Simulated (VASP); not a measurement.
A calculation with VASP 6.6.1 of Mg3Fe (ASE script, structure by space group and Wyckoff sites):

run.py

```python
from ase.calculators.vasp import Vasp
from ase.dft.bandgap import bandgap
from ase.spacegroup import crystal

atoms = crystal(
    ['Fe', 'Mg', 'Mg', 'Mg'],
    basis=[[0.0, 0.0, 0.158813], [0.0, 0.5, 0.857841], [0.5, 0.5, 0.320174], [0.5, 0.0, 0.663173]],
    spacegroup=25,
    setting=1,
    cellpar=[2.933391, 4.669568, 5.148822, 90.0, 90.0, 90.0],
    primitive_cell=True,
)
atoms.set_initial_magnetic_moments([3.0, 0.0, 0.0, 0.0])
calc = Vasp(
    directory='calc',
    xc='pbe',
    pp='PBE',
    setups='recommended',
    prec='Accurate',
    encut=520,
    ediff=1e-07,
    ismear=0,
    sigma=0.1,
    lreal=False,
    lasph=True,
    nelm=120,
    algo='Normal',
    isif=2,
    lwave=False,
    lcharg=False,
    ispin=2,
    lorbit=11,
    lmaxmix=4,
    kpts=[9, 6, 5],
    gamma=True,
)
atoms.calc = calc

print('energy (eV):', atoms.get_potential_energy())
print('free energy (eV):', atoms.get_potential_energy(force_consistent=True))
print('forces (eV/A):')
print(atoms.get_forces())
print('stress (eV/A^3, Voigt):', atoms.get_stress())
print('Fermi level (eV):', calc.get_fermi_level())
print('moment (muB):', atoms.get_magnetic_moment())
print('site moments (muB):', atoms.get_magnetic_moments())
gap, top, bottom = bandgap(calc)
print('band gap (eV):', gap, 'from (spin, k, band)', top, 'to', bottom)
```

Potentials or basis: VASP PAW PBE potentials, release 64 (Fe, Mg).

Command:

```sh
$ python run.py
```

The cell comes from a database or a generator and needn't be the stable form of this composition.

Task: Write the same calculation in another form: native input, structure from a POSCAR.

Result: As run:

The input INCAR:

```
PREC = Accurate
ENCUT = 520
EDIFF = 1E-7
ISMEAR = 0
SIGMA = 0.1
LREAL = F
LASPH = T
NELM = 120
ALGO = Normal
ISIF = 2
LWAVE = F
LCHARG = F
ISPIN = 2
MAGMOM = 3 0 0 0
LORBIT = 11
LMAXMIX = 4
GGA = PE
```

KPOINTS

```
Automatic mesh
0
Gamma
  9 6 5
```

File POSCAR:

```
Mg3Fe
2.9334
    0.999996931888      0.000000000000      0.000000000000
    0.000000000000      1.591862003136      0.000000000000
    0.000000000000      0.000000000000      1.755240335447
Fe Mg
1 3
Direct
    0.0000000000      0.0000000000      0.1588130000
    0.0000000000      0.5000000000      0.8578410000
    0.5000000000      0.5000000000      0.3201740000
    0.5000000000      0.0000000000      0.6631730000
```

Potentials or basis: VASP PAW PBE potentials, release 64 (Fe, Mg).

Run with:

```sh
$ cat potpaw_PBE.64/Fe/POTCAR potpaw_PBE.64/Mg/POTCAR > POTCAR
$ mpirun -np 1 vasp_std > vasp.out
```

Both were run:

|  | ASE script, structure by space group and Wyckoff sites | native input, structure from a POSCAR |
| --- | --- | --- |
| Pressure | 3.0 GPa | 3.0 GPa |
| Largest force | 0.166 eV/Å | 0.166 eV/Å |
| Band gap on the k mesh | none (metal or under the smearing width) | none (metal or under the smearing width) |
| Net moment | 2.31 μB per cell | 2.31 μB per cell |
| Site moments | Fe +2.45; Mg +0.00, -0.02 μB | Fe +2.45; Mg +0.00, -0.02 μB |
| Valence electrons inside the program's atomic spheres | Fe 6.85; Mg 0.42, 0.41, 0.40 | Fe 6.85; Mg 0.42, 0.41, 0.40 |

Keys that steer only the numerical path or the files written may differ.

Time and hardware: of two timed runs behind this (PBE single point; inputs of 4 atoms), the shorter took 3.2 min of wall time and the longer 3.4 min, on one MPI rank of Intel Xeon Platinum 8375C (Ice Lake). The hosts were shared, so the times are rough.
